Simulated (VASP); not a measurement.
# CsLiZnS2 (I-4m2) in VASP: notebook

CsLiZnS2 is run at these levels: r2SCAN; tasks: single point.

Everything below comes from runs of VASP 6.6.1. Logs are shortened: lines on timing, memory, paths and dates and some standing lists are left out, and cuts for length are marked.

## 1. The cell of the first run

Symmetry: I-4m2, No. 119, tetragonal system. The conventional cell has a = 4.085 Å, b = 4.085 Å, c = 14.285 Å, α = 90.00°, β = 90.00°, γ = 90.00°. Within 4.9 Å of Cs (site symmetry -4m2) lie 10 S at 3.67 to 4.88 Å and 4 Cs at 4.09 Å and 4 Li at 4.11 Å and 4 Zn at 4.11 Å. Li (site symmetry -4m2) has 4 S at 2.43 Å and 4 Zn at 2.89 Å within 3.2 Å. Within 3.2 Å of Zn (site symmetry -4m2) lie 4 S at 2.43 Å and 4 Li at 2.89 Å. S (site symmetry 2mm) has 2 Li at 2.43 Å and 2 Zn at 2.43 Å within 3.2 Å.

## 2. Single point, r2SCAN

Input file POSCAR:

```
CsLiZnS2
1.0
   -2.0426790000      2.0426790000      7.1427180000
    2.0426790000     -2.0426790000      7.1427180000
    2.0426790000      2.0426790000     -7.1427180000
Cs Li Zn S
1 1 1 2
Direct
    0.0000000000      0.0000000000      0.0000000000
    0.2500000000      0.7500000000      0.5000000000
    0.7500000000      0.2500000000      0.5000000000
    0.6582050000      0.6582050000      0.0000000000
    0.3417950000      0.3417950000      0.0000000000
```

Input file INCAR.step1:

```
SYSTEM = CsLiZnS2
ALGO = Normal
EDIFF = 1E-4
ENCUT = 520
GGA = PE
ISMEAR = 0
LASPH = .TRUE.
LCHARG = .FALSE.
LREAL = .FALSE.
LWAVE = .TRUE.
NBANDS = 26
NELM = 100
PREC = Accurate
SIGMA = 0.01
```

Input file INCAR.step2:

```
SYSTEM = CsLiZnS2
ALGO = Normal
EDIFF = 1E-6
ENCUT = 520
ISIF = 2
ISMEAR = 0
ISTART = 1
LASPH = .TRUE.
LCHARG = .FALSE.
LMIXTAU = .TRUE.
LREAL = .FALSE.
LWAVE = .FALSE.
METAGGA = R2SCAN
NBANDS = 26
NELM = 100
PREC = Accurate
SIGMA = 0.01
```

Input file KPOINTS:

```
k-points
0
G
  8 8 8
  0 0 0
```

Potentials or basis: VASP PAW PBE potentials, release 64 (Cs_sv, Li_sv, Zn, S).

The run is started by

```console
cat potpaw_PBE.64/Cs_sv/POTCAR potpaw_PBE.64/Li_sv/POTCAR potpaw_PBE.64/Zn/POTCAR potpaw_PBE.64/S/POTCAR > POTCAR
cp INCAR.step1 INCAR
mpirun -np 1 vasp_std > vasp.out
cp INCAR.step2 INCAR
mpirun -np 1 vasp_std > vasp.out
```

OUTCAR:

```text
SYSTEM = CsLiZnS2
   EDIFF = 1E-6
   ENCUT = 520
   ISIF = 2
   ISMEAR = 0
   ISTART = 1
   LASPH = .TRUE.
   LREAL = .FALSE.
   METAGGA = R2SCAN
   NELM = 100
   PREC = Accurate

 ion  position               nearest neighbor table
   1  0.000  0.000  0.000-
   2  0.250  0.750  0.500-   4 2.43   5 2.43   5 2.43   4 2.43
   3  0.750  0.250  0.500-   4 2.43   5 2.43   5 2.43   4 2.43
   4  0.658  0.658  0.000-   2 2.43   3 2.43   2 2.43   3 2.43
   5  0.342  0.342  0.000-   2 2.43   3 2.43   2 2.43   3 2.43

  LATTYP: Found a body centered tetragonal cell.
 ALAT       =     4.0853580000
 C/A-ratio  =     3.4967403102

  Lattice vectors:

 A1 = (  -2.0426790000,   2.0426790000,   7.1427180000)
 A2 = (   2.0426790000,  -2.0426790000,   7.1427180000)
 A3 = (   2.0426790000,   2.0426790000,  -7.1427180000)

Analysis of symmetry for initial positions (statically):
=====================================================================
 Subroutine PRICEL returns:
 Original cell was already a primitive cell.

 Routine SETGRP: Setting up the symmetry group for a
 body centered tetragonal supercell.

 Subroutine GETGRP returns: Found  8 space group operations
 (whereof  8 operations were pure point group operations)
 out of a pool of 16 trial point group operations.

The static configuration has the point symmetry D_2d.

Analysis of symmetry for dynamics (positions and initial velocities):
=====================================================================
 Subroutine PRICEL returns:
 Original cell was already a primitive cell.

 Routine SETGRP: Setting up the symmetry group for a
 body centered tetragonal supercell.

 Subroutine GETGRP returns: Found  8 space group operations
 (whereof  8 operations were pure point group operations)
 out of a pool of 16 trial point group operations.

The dynamic configuration has the point symmetry D_2d.

 Subroutine INISYM returns: Found  8 space group operations
 (whereof  8 operations are pure point group operations),
 and found     1 'primitive' translations

----------------------------------------------------------------------------------------

                                     Primitive cell

  volume of cell :     119.2130

  direct lattice vectors                    reciprocal lattice vectors
    -2.042679000  2.042679000  7.142718000     0.000000000  0.244776590  0.070001364
     2.042679000 -2.042679000  7.142718000     0.244776590  0.000000000  0.070001364
     2.042679000  2.042679000 -7.142718000     0.244776590  0.244776590  0.000000000

  length of vectors
     7.704770952  7.704770952  7.704770952     0.254589414  0.254589414  0.346166373

  position of ions in fractional coordinates (direct lattice)
     0.000000000  0.000000000  0.000000000
     0.250000000  0.750000000  0.500000000
     0.750000000  0.250000000  0.500000000
     0.658205000  0.658205000  0.000000000
     0.341795000  0.341795000  0.000000000

  ion indices of the primitive-cell ions
   primitive index   ion index
                 1           1
                 2           2
                 3           3
                 4           4
                 5           5

----------------------------------------------------------------------------------------

 KPOINTS: k-points

Automatic generation of k-mesh.
 Grid dimensions read from file:
 generate k-points for:    8    8    8

 Generating k-lattice:

  Cartesian coordinates                     Fractional coordinates (reciprocal lattice)
     0.000000000  0.030597074  0.008750170     0.125000000  0.000000000  0.000000000
     0.030597074  0.000000000  0.008750170     0.000000000  0.125000000  0.000000000
     0.030597074  0.030597074  0.000000000     0.000000000  0.000000000  0.125000000

  Length of vectors
     0.031823677  0.031823677  0.043270797

  Shift w.r.t. Gamma in fractional coordinates (k-lattice)
     0.000000000  0.000000000  0.000000000

 Subroutine IBZKPT returns following result:
 ===========================================

 Found     59 irreducible k-points:

 Following reciprocal coordinates:
            Coordinates               Weight
  0.000000  0.000000  0.000000      1.000000
  0.125000  0.000000 -0.000000      8.000000
  0.250000  0.000000 -0.000000      8.000000
  0.375000  0.000000  0.000000      8.000000
  0.500000  0.000000 -0.000000      4.000000
  0.125000  0.125000 -0.000000      8.000000
[... 16 lines left out ...]
  0.250000  0.125000  0.125000     16.000000
  0.375000  0.125000  0.125000      8.000000
 [... further k-points ...]
   k-points           NKPTS =     59   k-points in BZ     NKDIM =     59   number of bands    NBANDS=     26
   number of dos      NEDOS =    301   number of ions     NIONS =      5
   total plane-waves  NPLWV = 216000
   dimension x,y,z NGX =    60 NGY =   60 NGZ =   60
   dimension x,y,z NGXF=   120 NGYF=  120 NGZF=  120
   ions per type =               1   1   1   2
   NGX,Y,Z   is equivalent  to a cutoff of  12.95, 12.95, 12.95 a.u.
   NGXF,Y,Z  is equivalent  to a cutoff of  25.89, 25.89, 25.89 a.u.
 SYSTEM =  CsLiZnS2
   PREC   = accura    normal or accurate (medium, high low for compatibility)
   ISTART =      1    job   : 0-new  1-cont  2-samecut
   ICHARG =      0    charge: 1-file 2-atom 10-const
   ISPIN  =      1    spin polarized calculation?
   LNONCOLLINEAR =      F non collinear calculations
   LSORBIT =      F    spin-orbit coupling
   LASPH  =      T    aspherical Exc in radial PAW
   ENCUT  =  520.0 eV  38.22 Ry    6.18 a.u.  14.33 14.33 14.33*2*pi/ulx,y,z
   NELM   =    100;   NELMIN=  2; NELMDL=  0     # of ELM steps
   EDIFF  = 0.1E-05   stopping-criterion for ELM
   LREAL  =      F    real-space projection
   EDIFFG = 0.1E-04   stopping-criterion for IOM
   NSW    =      0    number of steps for IOM
   IBRION =     -1    ionic relax: 0-MD 1-quasi-New 2-CG
   NFREE  =      0    steps in history (QN), initial steepest desc. (CG)
   ISIF   =      2    stress and relaxation
   ISYM   =      2    0-nonsym 1-usesym 2-fastsym
   POTIM  = 0.5000    time-step for ionic-motion
   TEBEG  =    0.0;   TEEND  =   0.0 temperature during run
   PSTRESS=    0.0 pullay stress
   NELECT =      36.0000    total number of electrons
   NUPDOWN=      -1.0000    fix difference up-down
   EMIN   =  10.00;   EMAX   =-10.00  energy-range for DOS
   EFERMI =   0.00;   METHOD = LEGACY
   ISMEAR =     0;   SIGMA  =   0.01  broadening in eV -4-tet -1-fermi 0-gaus
   EFERMI_NEDOS =   21; number of points for ismear=-14 and -15
   IALGO  =     38    algorithm
   IMIX   =      4    mixing-type and parameters
     AMIX     =   0.40;   BMIX     =  1.00
     AMIX_MAG =   1.60;   BMIX_MAG =  1.00
  volume/ion in A,a.u.               =      23.84       160.90
  Fermi-wavevector in a.u.,A,eV,Ry     =   1.098334  2.075550 16.413218  1.206338
  Thomas-Fermi vector in A             =   2.234710
   LORBIT       =      0    0 simple, 1 ext, 2 COOP (PROOUT), +10 PAW based schemes
   METAGGA = R2SCAN    functional components
   LHFCALC =     F    Hartree Fock is set to
   AEXX    =    0.0000 exact exchange contribution
   IVDW    =     0    specifies the selected vdW correction
   LEPSILON=     F    determine dielectric tensor
   LRPA    =     F    only Hartree local field effects (RPA)
 non-spin polarized calculation
 Gauss-broadening in eV      SIGMA  =   0.01
  energy-cutoff  :      520.00
  volume of cell :      119.21
 maximum number of plane-waves:      3229
 NGX is ok and might be reduce to    60
   NGX = 29   NGY = 29   NGZ = 29

 number of electron      35.9999997 magnetization

 Free energy of the ion-electron system (eV)
  ---------------------------------------------------
  ext. energy  EPLUGINS =         0.00000000
  ---------------------------------------------------
  free energy    TOTEN  =       -59.02206849 eV

  energy without entropy =      -59.02206849  energy(sigma->0) =      -59.02206849

 E-fermi :   1.3001     XC(G=0):  -9.3096

 val. band max:        1.2492479402   @ k =   0.0000   0.0000   0.0000
 cond. band min:       4.3045453235   @ k =   0.0000   0.0000   0.0000
 fundamental gap:      3.0552973833
 Fermi energy:         1.3001469408

 k-point     1 :       0.0000    0.0000    0.0000
  band No.  band energies     occupation
      1     -44.2569      2.00000
      2     -20.1176      2.00000
      3     -10.7952      2.00000
      4     -10.1977      2.00000
      5      -6.4856      2.00000
      6      -6.1894      2.00000
[... 18 lines left out ...]
     25       8.8677      0.00000
     26       9.6684      0.00000

 k-point     2 :       0.1250    0.0000   -0.0000
  band No.  band energies     occupation
      1     -44.2568      2.00000
      2     -20.1052      2.00000
      3     -10.7582      2.00000
      4     -10.1797      2.00000
      5      -6.4979      2.00000
      6      -6.3302      2.00000
[... 18 lines left out ...]
     25       8.9673      0.00000
     26       9.7276      0.00000

 k-point     3 :       0.2500    0.0000   -0.0000
  band No.  band energies     occupation
      1     -44.2567      2.00000
      2     -20.0752      2.00000
      3     -10.6538      2.00000
      4     -10.1540      2.00000
      5      -6.6320      2.00000
      6      -6.5278      2.00000
[... 18 lines left out ...]
     25       8.8489      0.00000
     26       9.4733      0.00000

 k-point     4 :       0.3750    0.0000    0.0000
  band No.  band energies     occupation
      1     -44.2566      2.00000
      2     -20.0448      2.00000
      3     -10.5095      2.00000
      4     -10.1743      2.00000
      5      -6.8856      2.00000
      6      -6.5605      2.00000
[... 18 lines left out ...]
     25       9.1708      0.00000
     26       9.4885      0.00000
[... 496 lines left out ...]
      1     -44.2566      2.00000
      2     -20.0344      2.00000
      3     -10.4970      2.00000
      4     -10.1127      2.00000
      5      -6.6032      2.00000
      6      -6.5700      2.00000
[... 18 lines left out ...]
     25       8.6167      0.00000
     26       8.7872      0.00000

 k-point    23 :       0.2500    0.1250    0.1250
  band No.  band energies     occupation
      1     -44.2564      2.00000
      2     -20.0051      2.00000
      3     -10.3525      2.00000
      4     -10.1153      2.00000
      5      -6.8627      2.00000
      6      -6.5622      2.00000
[... 18 lines left out ...]
     25       9.1764      0.00000
     26       9.7579      0.00000

 k-point    24 :       0.3750    0.1250    0.1250
  band No.  band energies     occupation
      1     -44.2564      2.00000
      2     -19.9928      2.00000
      3     -10.2595      2.00000
      4     -10.1488      2.00000
      5      -6.9668      2.00000
      6      -6.5567      2.00000
[... 18 lines left out ...]
     25       9.3172      0.00000
     26      10.0967      0.00000

 [... further k-points ...]

------------------------ aborting loop because EDIFF is reached ----------------------------------------

  FORCE on cell =-STRESS in cart. coord.  units (eV):
  Direction    XX          YY          ZZ          XY          YZ          ZX
  --------------------------------------------------------------------------------------
  -------------------------------------------------------------------------------------
  Total       -0.9939268     -0.9939268     -0.8923090      0.0000000      0.0000000      0.0000000
  in kB      -13.3579936    -13.3579936    -11.9922895      0.0000000      0.0000000      0.0000000
  external PRESSURE =     -12.9027589 kB  Pullay stress =       0.0000000 kB

 VOLUME and BASIS-vectors are now :
 -----------------------------------------------------------------------------
  energy-cutoff  :      520.00
  volume of cell :      119.21
      direct lattice vectors                 reciprocal lattice vectors
    -2.042679000  2.042679000  7.142718000     0.000000000  0.244776590  0.070001364
     2.042679000 -2.042679000  7.142718000     0.244776590  0.000000000  0.070001364
     2.042679000  2.042679000 -7.142718000     0.244776590  0.244776590  0.000000000

 POSITION                                       TOTAL-FORCE (eV/Angst)
 -----------------------------------------------------------------------------------
      0.00000      0.00000      0.00000        -0.000000     -0.000000      0.000000
      2.04268     -0.00000      3.57136        -0.000000     -0.000000      0.000000
     -0.00000      2.04268      3.57136        -0.000000     -0.000000     -0.000000
      0.00000      0.00000      9.40275         0.000000      0.000000      0.196491
      0.00000      0.00000      4.88269        -0.000000     -0.000000     -0.196491
 -----------------------------------------------------------------------------------
    total drift:                                0.000005     -0.000005      0.000000

  FREE ENERGIE OF THE ION-ELECTRON SYSTEM (eV)
  ---------------------------------------------------
  free  energy   TOTEN  =       -59.0220684924 eV

  energy  without entropy=      -59.0220684924  energy(sigma->0) =      -59.02206849
```

It took 34 min on 1 thread of AMD EPYC 9R45 (Zen 5), shared host; peak memory 0.64 GiB.

Results:

- Free energy: -59.0221 eV
- Largest force: 0.196 eV/Å
- Band gap on the k mesh: 3.06 eV

Forces on the atoms (eV/Å):
```
Cs   0.000  0.000  0.000
Li   0.000  0.000  0.000
Zn   0.000  0.000  0.000
S    0.000  0.000  0.196
S    0.000  0.000 -0.196
```

Caveat: the cutoff is under 1.25 times the usual one of these potentials, so pressure, stress and relaxed cells hold a basis-set (Pulay) error; the PAW data sets were made with another functional, which shifts forces and pressure a little; spin-orbit coupling is left out, which moves the levels of the heavy elements.

## 3. Single point, r2SCAN

POSCAR is that of step 2.

Input file INCAR.step1:

```
PREC = Accurate
ENCUT = 520
ISMEAR = 0
SIGMA = 0.01
LREAL = F
LASPH = T
NELM = 80
NBANDS = 26
GGA = PE
ALGO = Normal
EDIFF = 1E-4
LWAVE = T
LCHARG = F
```

Input file INCAR.step2:

```
PREC = Accurate
ENCUT = 520
EDIFF = 1E-7
ISMEAR = 0
SIGMA = 0.01
LREAL = F
LASPH = T
NELM = 80
ALGO = Normal
ISIF = 2
LWAVE = F
LCHARG = F
METAGGA = R2SCAN
LMIXTAU = T
NBANDS = 26
ISTART = 1
```

Input file KPOINTS:

```
Automatic mesh
0
Gamma
  8 8 8
```

Potentials or basis: VASP PAW PBE potentials, release 64 (Cs_sv, Li_sv, Zn, S).

The run is started by

```console
cat potpaw_PBE.64/Cs_sv/POTCAR potpaw_PBE.64/Li_sv/POTCAR potpaw_PBE.64/Zn/POTCAR potpaw_PBE.64/S/POTCAR > POTCAR
cp INCAR.step1 INCAR
mpirun -np 1 vasp_std > vasp.out
cp INCAR.step2 INCAR
mpirun -np 1 vasp_std > vasp.out
```

Wall time 32 min (1 thread of AMD EPYC 9R45 (Zen 5), shared host); peak memory 0.65 GiB.

Results (log left out):

| Property | Result |
| --- | --- |
| Free energy | -59.0221 eV |
| Largest force | 0.197 eV/Å |
| Band gap on the k mesh | 3.06 eV |

Forces in eV/Å, atoms in the order of the input:
```
Cs   0.000  0.000  0.000
Li   0.000  0.000  0.000
Zn   0.000  0.000  0.000
S    0.000  0.000  0.197
S    0.000  0.000 -0.197
```

Levels at points of the mesh, in eV from the valence-band top:
```csv
k point,band 15,band 16,band 17,band 18,band 19,band 20,band 21,band 22
"(0.00, 0.00, 0.00)",-1.67,-0.04,0.00,0.00,3.06,4.26,4.89,5.39
"(0.50, 0.00, 0.00)",-0.86,-0.73,-0.57,-0.44,3.82,5.19,6.53,6.59
"(0.50, 0.50, 0.00)",-1.91,-1.68,-1.46,-1.26,4.14,5.16,5.75,6.39
"(0.50, 0.50, 0.50)",-1.58,-0.76,-0.11,-0.11,3.50,3.66,5.07,5.85
```

Caveat: the cutoff is under 1.25 times the usual one of these potentials, so pressure, stress and relaxed cells hold a basis-set (Pulay) error; the PAW data sets were made with another functional, which shifts forces and pressure a little; spin-orbit coupling is left out, which moves the levels of the heavy elements.
